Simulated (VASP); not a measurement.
# GdO₂: spin-polarised run without U

GdO₂, P2_1/m (no. 11), 6 atoms in the cell. LDA; PAW potentials Gd, O (PBE set).

Form of DFT+U: none; U: none; Moments started: antiparallel.

## Input

INCAR:
```
PREC     = Accurate       # precision mode
ENCUT    = 520            # plane-wave cutoff, eV
EDIFF    = 1E-6           # SCF threshold, eV
NELM     = 200            # most SCF steps
ALGO     = Normal         # electronic algorithm
ISMEAR   = 0              # smearing method
SIGMA    = 0.05           # smearing width, eV
LREAL    = F              # projectors in reciprocal space
LASPH    = T              # aspherical terms in the spheres
LMAXMIX  = 6              # l up to which the mixer works
LORBIT   = 11             # projections on sites
LWAVE    = F              # write WAVECAR
LCHARG   = F              # write CHGCAR
GGA      = CA             # functional
VOSKOWN  = 1            
ISPIN    = 2              # spin polarisation
MAGMOM   = 8 -8 0 0 0 0   # initial moments
ISIF     = 2              # what is computed and relaxed
AMIX     = 0.2          
BMIX     = 1E-4         
AMIX_MAG = 0.8          
BMIX_MAG = 1E-4          
```

KPOINTS:
```
k-points
0
Gamma
  6 6 4
```

POSCAR:
```
GdO2
1.0
    4.1844180000      0.0000000000      0.0000000000
    0.0000000000      3.7287090000      0.0000000000
   -1.5207960000      0.0000000000      5.8898900000
Gd O
2 4
Direct
    0.6809430000      0.7500000000      0.7978790000
    0.3190570000      0.2500000000      0.2021210000
    0.3005240000      0.7500000000      0.4409850000
    0.6994760000      0.2500000000      0.5590150000
    0.2394480000      0.7500000000      0.9567880000
    0.7605520000      0.2500000000      0.0432120000
```

Commands:
```
cat potpaw_PBE.64/Gd/POTCAR potpaw_PBE.64/O/POTCAR > POTCAR
mpirun -np 4 vasp_std > vasp.out
```

## Result

- Gap (eV): 0.00
- Largest site moment (muB): 6.69

The moments started antiparallel.

Limits: The cell is the same for all forms and was relaxed for none; one set of starting moments was run, so another spin state or magnetic order may lie lower; functionals without U often close the gap of such magnetic crystals.

VASP 6.6.1 took 1694 s on 4 cores (Intel Xeon Platinum 8259CL @ 2.50GHz (Skylake/Cascade Lake)), a shared host.
